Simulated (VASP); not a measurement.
# Li2CeGe (P6_3/mmc) in VASP: equation of state

How stiff is Li2CeGe in PBE, and what volume does it want? The cell is scaled to several volumes.

Program: VASP 6.6.1. These are calculated values, not measurements. Logs are shortened: lines on timing, memory, paths and dates and some standing lists are left out, and cuts for length are marked.

**1. The crystal as given**

Symmetry: P6_3/mmc, No. 194, hexagonal system. The conventional cell has a = 4.787 Å, b = 4.787 Å, c = 7.432 Å, α = 90.00°, β = 90.00°, γ = 120.00°. Around Ce (site symmetry -3m) lie 6 Li at 2.87 Å. Ge (site symmetry -6m2) has 8 Li at 2.64 to 2.97 Å as nearest neighbours. Around Li (site symmetry 3m) lie 1 Li at 2.15 Å.

The cell comes from a database or a generator and needn't be the stable form of this composition.

**2. Equation of state, PBE, collinear spin, ferromagnetic start, 17.33 Å³/atom (volume scaled by 0.94)**

The input, INCAR:

```
PREC = Accurate ; ENCUT = 520
EDIFF = 1E-7 ; ISMEAR = -1
SIGMA = 0.05 ; LREAL = F
LASPH = T ; NELM = 100
ALGO = Normal ; ISIF = 2
LWAVE = F ; LCHARG = F
ISPIN = 2 ; MAGMOM = 1 1 0 0 0 0 0 0
LORBIT = 11 ; LMAXMIX = 6
GGA = PE ; NBANDS = 46
```

The input, KPOINTS:

```
regular mesh
0
Gamma
  7 7 4
```

The input, POSCAR:

```
Li2CeGe
1.0
    4.6893372360      0.0000000000      0.0000000000
   -2.3446686180      4.0610851733      0.0000000000
    0.0000000000      0.0000000000      7.2801997156
Ce Ge Li
2 2 4
Direct
    0.0000000000      0.0000000000      0.5000000000
    0.0000000000      0.0000000000      0.0000000000
    0.6666666667      0.3333333333      0.2500000000
    0.3333333333      0.6666666667      0.7500000000
    0.3333333333      0.6666666667      0.1052220000
    0.6666666667      0.3333333333      0.6052220000
    0.6666666667      0.3333333333      0.8947780000
    0.3333333333      0.6666666667      0.3947780000
```

Potentials or basis: VASP PAW PBE potentials, release 64 (Ce, Ge_d, Li_sv).

Started as:

```sh
$ cat potpaw_PBE.64/Ce/POTCAR potpaw_PBE.64/Ge_d/POTCAR potpaw_PBE.64/Li_sv/POTCAR > POTCAR
$ mpirun -np 1 vasp_std > vasp.out
```

OUTCAR:

```text
PREC = Accurate
   ENCUT = 520
   EDIFF = 1E-7
   ISMEAR = -1
   LREAL = F
   LASPH = T
   NELM = 100
   ISIF = 2
   ISPIN = 2
   LORBIT = 11
   GGA = PE

 Found     24 irreducible k-points:

 Following reciprocal coordinates:
            Coordinates               Weight
  0.000000  0.000000  0.000000      1.000000
  0.142857  0.000000  0.000000      6.000000
  0.285714  0.000000  0.000000      6.000000
  0.428571  0.000000  0.000000      6.000000
  0.142857  0.142857  0.000000      6.000000
  0.285714  0.142857  0.000000     12.000000
   k-points           NKPTS =     24   k-points in BZ     NKDIM =     24   number of bands    NBANDS=     46
   number of dos      NEDOS =    301   number of ions     NIONS =      8
   total plane-waves  NPLWV =  69984
   dimension x,y,z NGX =    36 NGY =   36 NGZ =   54
   dimension x,y,z NGXF=    72 NGYF=   72 NGZF=  108
   ions per type =               2   2   4
   NGX,Y,Z   is equivalent  to a cutoff of  12.76, 12.76, 12.33 a.u.
   NGXF,Y,Z  is equivalent  to a cutoff of  25.53, 25.53, 24.66 a.u.
 SYSTEM =  unknown system
   PREC   = accura    normal or accurate (medium, high low for compatibility)
   ISTART =      0    job   : 0-new  1-cont  2-samecut
   ICHARG =      2    charge: 1-file 2-atom 10-const
   ISPIN  =      2    spin polarized calculation?
   LNONCOLLINEAR =      F non collinear calculations
   LSORBIT =      F    spin-orbit coupling
   LASPH  =      T    aspherical Exc in radial PAW
   ENCUT  =  520.0 eV  38.22 Ry    6.18 a.u.   8.72  8.72 13.54*2*pi/ulx,y,z
   NELM   =    100;   NELMIN=  2; NELMDL= -5     # of ELM steps
   EDIFF  = 0.1E-06   stopping-criterion for ELM
   LREAL  =      F    real-space projection
   EDIFFG = 0.1E-05   stopping-criterion for IOM
   NSW    =      0    number of steps for IOM
   IBRION =     -1    ionic relax: 0-MD 1-quasi-New 2-CG
   NFREE  =      0    steps in history (QN), initial steepest desc. (CG)
   ISIF   =      2    stress and relaxation
   ISYM   =      2    0-nonsym 1-usesym 2-fastsym
   POTIM  = 0.5000    time-step for ionic-motion
   TEBEG  =    0.0;   TEEND  =   0.0 temperature during run
   PSTRESS=    0.0 pullay stress
   NELECT =      64.0000    total number of electrons
   NUPDOWN=      -1.0000    fix difference up-down
   EMIN   =  10.00;   EMAX   =-10.00  energy-range for DOS
   EFERMI =   0.00;   METHOD = LEGACY
   ISMEAR =    -1;   SIGMA  =   0.05  broadening in eV -4-tet -1-fermi 0-gaus
   EFERMI_NEDOS =   21; number of points for ismear=-14 and -15
   IALGO  =     38    algorithm
   IMIX   =      4    mixing-type and parameters
     AMIX     =   0.40;   BMIX     =  1.00
     AMIX_MAG =   1.60;   BMIX_MAG =  1.00
  volume/ion in A,a.u.               =      17.33       116.95
  Fermi-wavevector in a.u.,A,eV,Ry     =   1.265229  2.390936 21.780273  1.600805
  Thomas-Fermi vector in A             =   2.398493
   LORBIT       =     11    0 simple, 1 ext, 2 COOP (PROOUT), +10 PAW based schemes
   GGA     = PE    functional components
   LHFCALC =     F    Hartree Fock is set to
   AEXX    =    0.0000 exact exchange contribution
   IVDW    =     0    specifies the selected vdW correction
   LEPSILON=     F    determine dielectric tensor
   LRPA    =     F    only Hartree local field effects (RPA)
 spin polarized calculation
  energy-cutoff  :      520.00
  volume of cell :      138.64
 maximum number of plane-waves:      3777
 NGX is ok and might be reduce to    36
   NGX = 17   NGY = 17   NGZ = 27

 number of electron      63.9999947 magnetization       2.6920188

 Free energy of the ion-electron system (eV)
  ---------------------------------------------------
  ext. energy  EPLUGINS =         0.00000000
  ---------------------------------------------------
  free energy    TOTEN  =       -30.40824410 eV

  energy without entropy =      -30.31322825  energy(sigma->0) =      -30.36073617

 E-fermi :   6.5688     XC(G=0): -10.2929

 val. band max:        6.5616308694   @ k =   0.4286   0.1429   0.0000
 cond. band min:       6.5720032539   @ k =   0.4286   0.0000   0.0000
 fundamental gap:      0.0103723845
 Fermi energy:         6.5688158045

 spin component 1

 k-point     1 :       0.0000    0.0000    0.0000
  band No.  band energies     occupation
      1     -40.2124      1.00000
      2     -40.2025      1.00000
      3     -40.1035      1.00000
      4     -40.0938      1.00000
      5     -28.3192      1.00000
      6     -28.2487      1.00000
[... 36 lines left out ...]
     43       7.0415      0.00008
     44       7.0415      0.00008

 k-point     2 :       0.1429    0.0000    0.0000
  band No.  band energies     occupation
      1     -40.2119      1.00000
      2     -40.2028      1.00000
      3     -40.1029      1.00000
      4     -40.0941      1.00000
      5     -28.3184      1.00000
      6     -28.2479      1.00000
[... 36 lines left out ...]
     43       7.0493      0.00007
     44       7.0506      0.00007

 k-point     3 :       0.2857    0.0000    0.0000
  band No.  band energies     occupation
      1     -40.2105      1.00000
      2     -40.2039      1.00000
      3     -40.1017      1.00000
      4     -40.0952      1.00000
      5     -28.3169      1.00000
      6     -28.2467      1.00000
[... 36 lines left out ...]
     43       7.0828      0.00003
     44       7.1351      0.00001

 k-point     4 :       0.4286    0.0000    0.0000
  band No.  band energies     occupation
      1     -40.2090      1.00000
      2     -40.2052      1.00000
      3     -40.1002      1.00000
      4     -40.0965      1.00000
      5     -28.3156      1.00000
      6     -28.2455      1.00000
[... 36 lines left out ...]
     43       7.1497      0.00001
     44       7.1575      0.00001

 k-point     5 :       0.1429    0.1429    0.0000
  band No.  band energies     occupation
      1     -40.2109      1.00000
      2     -40.2036      1.00000
      3     -40.1021      1.00000
      4     -40.0949      1.00000
      5     -28.3173      1.00000
      6     -28.2471      1.00000
[... 36 lines left out ...]
     43       7.0650      0.00005
     44       7.1270      0.00001

 k-point     6 :       0.2857    0.1429    0.0000
  band No.  band energies     occupation
      1     -40.2095      1.00000
      2     -40.2049      1.00000
      3     -40.1006      1.00000
      4     -40.0962      1.00000
      5     -28.3160      1.00000
      6     -28.2458      1.00000
[... 36 lines left out ...]
     43       7.0962      0.00003
     44       7.1476      0.00001

 [... further k-points ...]

 spin component 2

 k-point     1 :       0.0000    0.0000    0.0000
  band No.  band energies     occupation
      1     -40.1973      1.00000
      2     -40.1877      1.00000
      3     -40.0880      1.00000
      4     -40.0786      1.00000
      5     -27.8060      1.00000
      6     -27.7347      1.00000
[... 36 lines left out ...]
     43       7.7559      0.00000
     44       7.7674      0.00000

 k-point     2 :       0.1429    0.0000    0.0000
  band No.  band energies     occupation
      1     -40.1968      1.00000
      2     -40.1880      1.00000
      3     -40.0874      1.00000
      4     -40.0789      1.00000
      5     -27.8051      1.00000
      6     -27.7340      1.00000
[... 36 lines left out ...]
     43       7.7601      0.00000
     44       7.7982      0.00000

 k-point     3 :       0.2857    0.0000    0.0000
  band No.  band energies     occupation
      1     -40.1955      1.00000
      2     -40.1891      1.00000
      3     -40.0862      1.00000
      4     -40.0800      1.00000
      5     -27.8035      1.00000
      6     -27.7326      1.00000
[... 36 lines left out ...]
     43       7.7797      0.00000
     44       7.8516      0.00000

 k-point     4 :       0.4286    0.0000    0.0000
  band No.  band energies     occupation
      1     -40.1940      1.00000
      2     -40.1903      1.00000
      3     -40.0848      1.00000
      4     -40.0812      1.00000
      5     -27.8021      1.00000
      6     -27.7314      1.00000
[... 36 lines left out ...]
     43       7.8558      0.00000
     44       7.8649      0.00000

 k-point     5 :       0.1429    0.1429    0.0000
  band No.  band energies     occupation
      1     -40.1959      1.00000
      2     -40.1887      1.00000
      3     -40.0866      1.00000
      4     -40.0796      1.00000
      5     -27.8039      1.00000
      6     -27.7330      1.00000
[... 36 lines left out ...]
     43       7.7712      0.00000
     44       7.8444      0.00000

 k-point     6 :       0.2857    0.1429    0.0000
  band No.  band energies     occupation
      1     -40.1945      1.00000
      2     -40.1900      1.00000
      3     -40.0852      1.00000
      4     -40.0809      1.00000
      5     -27.8025      1.00000
      6     -27.7317      1.00000
[... 36 lines left out ...]
     43       7.8188      0.00000
     44       7.8540      0.00000

 [... further k-points ...]

 [bands above 44 left out]

------------------------ aborting loop because EDIFF is reached ----------------------------------------

  FORCE on cell =-STRESS in cart. coord.  units (eV):
  Direction    XX          YY          ZZ          XY          YZ          ZX
  --------------------------------------------------------------------------------------
  -------------------------------------------------------------------------------------
  Total        2.6867750      2.6867750      2.9654748      0.0000000      0.0000000      0.0000000
  in kB       31.0488145     31.0488145     34.2695159      0.0000000      0.0000000      0.0000000
  external PRESSURE =      32.1223816 kB  Pullay stress =       0.0000000 kB

 VOLUME and BASIS-vectors are now :
 -----------------------------------------------------------------------------
  energy-cutoff  :      520.00
  volume of cell :      138.64
      direct lattice vectors                 reciprocal lattice vectors
     4.689337236  0.000000000  0.000000000     0.213249751  0.123119801  0.000000000
    -2.344668618  4.061085173  0.000000000     0.000000000  0.246239603  0.000000000
     0.000000000  0.000000000  7.280199716     0.000000000  0.000000000  0.137358869

 POSITION                                       TOTAL-FORCE (eV/Angst)
 -----------------------------------------------------------------------------------
      0.00000      0.00000      3.64010        -0.000000     -0.000000     -0.000000
      0.00000      0.00000      0.00000        -0.000000     -0.000000     -0.000000
      2.34467      1.35370      1.82005         0.000000     -0.000000     -0.000000
     -0.00000      2.70739      5.46015        -0.000000      0.000000     -0.000000
     -0.00000      2.70739      0.76604        -0.000000      0.000000      0.051007
      2.34467      1.35370      4.40614        -0.000000     -0.000000      0.051007
      2.34467      1.35370      6.51416         0.000000     -0.000000     -0.051007
     -0.00000      2.70739      2.87406         0.000000     -0.000000     -0.051007
 -----------------------------------------------------------------------------------
    total drift:                                0.000000      0.000000     -0.000000

  FREE ENERGIE OF THE ION-ELECTRON SYSTEM (eV)
  ---------------------------------------------------
  free  energy   TOTEN  =       -30.4082440971 eV

  energy  without entropy=      -30.3132282462  energy(sigma->0) =      -30.36073617

 total charge

# of ion       s       p       d       f       tot
--------------------------------------------------
    1        2.052   5.656   0.959   1.081   9.747
    2        2.052   5.656   0.959   1.081   9.747
    3        1.105   1.247   9.982   0.000  12.334
    4        1.105   1.247   9.982   0.000  12.334
    5        2.043   0.089   0.000   0.000   2.132
    6        2.043   0.089   0.000   0.000   2.132
    7        2.043   0.089   0.000   0.000   2.132
    8        2.043   0.089   0.000   0.000   2.132
--------------------------------------------------
tot         14.483  14.164  21.882   2.162  52.691

 magnetization (x)

# of ion       s       p       d       f       tot
--------------------------------------------------
    1        0.002  -0.002   0.152   0.923   1.075
    2        0.002  -0.002   0.152   0.923   1.075
    3       -0.005  -0.024   0.009   0.000  -0.020
    4       -0.005  -0.024   0.009   0.000  -0.020
    5        0.002   0.005   0.000   0.000   0.008
    6        0.002   0.005   0.000   0.000   0.008
    7        0.002   0.005   0.000   0.000   0.008
    8        0.002   0.005   0.000   0.000   0.008
--------------------------------------------------
tot          0.004  -0.032   0.323   1.846   2.141
```

It took 7.5 min on 1 thread of Intel Xeon Platinum 8488C (Sapphire Rapids), shared host; peak memory 0.47 GiB.

Results:

```yaml
Free_energy: -30.4082 eV
Largest_force: 0.051 eV/Å
Band_gap_on_the_k_mesh: none (metal or under the smearing width)
Net_moment: 2.69 μB per cell
Site_moments: Ce +1.07; Ge -0.02; Li +0.01 μB
Valence_electrons_inside_the_program's_atomic_spheres: Ce 9.75; Ge 12.33; Li 2.13
```

Caveat: the cutoff is under 1.25 times the usual one of these potentials, so pressure, stress and relaxed cells hold a basis-set (Pulay) error; the magnetic or orbital state may not be the lowest; spin-orbit coupling is left out, which moves the levels of the heavy elements; without U or exact exchange the f levels are misplaced, which can close gaps and shift moments and volumes.

**3. Equation of state, PBE, collinear spin, ferromagnetic start, 17.70 Å³/atom (volume scaled by 0.96)**

The input, INCAR:

```
SYSTEM = Li2CeGe
ALGO     = Normal         ! electronic algorithm
EDIFF    = 1E-7           ! SCF threshold, eV
ENCUT    = 520            ! plane-wave cutoff, eV
GGA      = PE             ! functional
ISIF     = 2              ! what is computed and relaxed
ISMEAR   = -1             ! smearing method
ISPIN    = 2              ! spin polarisation
LASPH    = .True.         ! aspherical terms in the spheres
LCHARG   = .False.        ! write CHGCAR
LMAXMIX  = 6              ! l up to which the mixer works
LORBIT   = 11             ! projections on sites
LREAL    = .False.        ! projectors in reciprocal space
LWAVE    = .False.        ! write WAVECAR
MAGMOM   = 1 1 0 0 0 0 0 0 ! initial moments
NBANDS   = 46             ! bands
NELM     = 100            ! most SCF steps
PREC     = Accurate       ! precision mode
SIGMA    = 0.05           ! smearing width, eV
```

The input, KPOINTS:

```
k-points
0
Gamma
  7 7 4
  0 0 0
```

Changes to POSCAR since step 2:

```diff
@@ -2,5 +2,5 @@
 1.0
-    4.6893372360      0.0000000000      0.0000000000
-   -2.3446686180      4.0610851733      0.0000000000
-    0.0000000000      0.0000000000      7.2801997156
+    4.7223618258      0.0000000000      0.0000000000
+   -2.3611809129      4.0896853070      0.0000000000
+    0.0000000000      0.0000000000      7.3314704169
 Ce Ge Li
```

Potentials or basis: VASP PAW PBE potentials, release 64 (Ce, Ge_d, Li_sv).

Started as:

```sh
$ cat potpaw_PBE.64/Ce/POTCAR potpaw_PBE.64/Ge_d/POTCAR potpaw_PBE.64/Li_sv/POTCAR > POTCAR
$ mpirun -np 1 vasp_std > vasp.out
```

It took 6.9 min on 1 thread of Intel Xeon Platinum 8488C (Sapphire Rapids), shared host; peak memory 0.46 GiB.

It converged, with:

| Property | Result |
| --- | --- |
| Free energy | -30.4599 eV |
| Largest force | 0.029 eV/Å |
| Band gap on the k mesh | none (metal or under the smearing width) |
| Net moment | 2.75 μB per cell |
| Site moments | Ce +1.09; Ge -0.02; Li +0.01 μB |
| Valence electrons inside the program's atomic spheres | Ce 9.73; Ge 12.32; Li 2.13 |

Caveat: the cutoff is under 1.25 times the usual one of these potentials, so pressure, stress and relaxed cells hold a basis-set (Pulay) error; the magnetic or orbital state may not be the lowest; spin-orbit coupling is left out, which moves the levels of the heavy elements; without U or exact exchange the f levels are misplaced, which can close gaps and shift moments and volumes.

**4. Equation of state, PBE, collinear spin, ferromagnetic start, 18.07 Å³/atom (volume scaled by 0.98)**

The input, INCAR:

```
PREC = Accurate ; ENCUT = 520
EDIFF = 1E-7 ; ISMEAR = -1
SIGMA = 0.05 ; LREAL = False
LASPH = True ; NELM = 150
ALGO = Normal ; ISIF = 2
LWAVE = False ; LCHARG = False
ISPIN = 2 ; MAGMOM = 1 1 0 0 0 0 0 0
LORBIT = 11 ; LMAXMIX = 6
GGA = PE ; NBANDS = 46
```

The input, KPOINTS:

```
Automatic mesh
0
Gamma
  7 7 4
```

Changes to POSCAR since step 3:

```diff
@@ -2,5 +2,5 @@
 1.0
-    4.7223618258      0.0000000000      0.0000000000
-   -2.3611809129      4.0896853070      0.0000000000
-    0.0000000000      0.0000000000      7.3314704169
+    4.7549308675      0.0000000000      0.0000000000
+   -2.3774654338      4.1178909245      0.0000000000
+    0.0000000000      0.0000000000      7.3820338796
 Ce Ge Li
```

Started as:

```sh
$ cat potpaw_PBE.64/Ce/POTCAR potpaw_PBE.64/Ge_d/POTCAR potpaw_PBE.64/Li_sv/POTCAR > POTCAR
$ mpirun -np 1 vasp_std > vasp.out
```

Wall time 7.1 min (1 thread of Intel Xeon Platinum 8488C (Sapphire Rapids), shared host); peak memory 0.46 GiB.

It converged, with:

| Quantity | Value |
| --- | --- |
| Free energy | -30.4907 eV |
| Largest force | 0.008 eV/Å |
| Band gap on the k mesh | none (metal or under the smearing width) |
| Net moment | 2.81 μB per cell |
| Site moments | Ce +1.11; Ge -0.02; Li +0.01 μB |
| Valence electrons inside the program's atomic spheres | Ce 9.72; Ge 12.30; Li 2.12 |

Caveat: the cutoff is under 1.25 times the usual one of these potentials, so pressure, stress and relaxed cells hold a basis-set (Pulay) error; the magnetic or orbital state may not be the lowest; spin-orbit coupling is left out, which moves the levels of the heavy elements; without U or exact exchange the f levels are misplaced, which can close gaps and shift moments and volumes.

**5. Equation of state, PBE, collinear spin, ferromagnetic start, 18.81 Å³/atom (volume scaled by 1.02)**

The input, INCAR:

```
SYSTEM = Li2CeGe
PREC = Accurate
ENCUT = 520
EDIFF = 1E-7
ISMEAR = -1
SIGMA = 0.05
LREAL = .False.
LASPH = .True.
NELM = 150
ALGO = Normal
ISIF = 2
LWAVE = .False.
LCHARG = .False.
ISPIN = 2
MAGMOM = 1 1 0 0 0 0 0 0
LORBIT = 11
LMAXMIX = 6
GGA = PE
NBANDS = 46
```

The input, KPOINTS:

```
Automatic mesh
0
Gamma
  7 7 4
  0 0 0
```

Changes to POSCAR since step 4:

```diff
@@ -2,5 +2,5 @@
 1.0
-    4.7549308675      0.0000000000      0.0000000000
-   -2.3774654338      4.1178909245      0.0000000000
-    0.0000000000      0.0000000000      7.3820338796
+    4.8187630598      0.0000000000      0.0000000000
+   -2.4093815299      4.1731712246      0.0000000000
+    0.0000000000      0.0000000000      7.4811334079
 Ce Ge Li
```

Started as:

```sh
$ cat potpaw_PBE.64/Ce/POTCAR potpaw_PBE.64/Ge_d/POTCAR potpaw_PBE.64/Li_sv/POTCAR > POTCAR
$ mpirun -np 1 vasp_std > vasp.out
```

Wall time 6.9 min (1 thread of Intel Xeon Platinum 8488C (Sapphire Rapids), shared host); peak memory 0.47 GiB.

It converged, with:

```yaml
Free_energy: -30.4983 eV
Largest_force: 0.032 eV/Å
Band_gap_on_the_k_mesh: none (metal or under the smearing width)
Net_moment: 2.92 μB per cell
Site_moments: Ce +1.15; Ge -0.03; Li +0.01 μB
Valence_electrons_inside_the_program's_atomic_spheres: Ce 9.69; Ge 12.28; Li 2.12
```

Caveat: the cutoff is under 1.25 times the usual one of these potentials, so pressure, stress and relaxed cells hold a basis-set (Pulay) error; the magnetic or orbital state may not be the lowest; spin-orbit coupling is left out, which moves the levels of the heavy elements; without U or exact exchange the f levels are misplaced, which can close gaps and shift moments and volumes.

(Continued in part 2 of 2.)
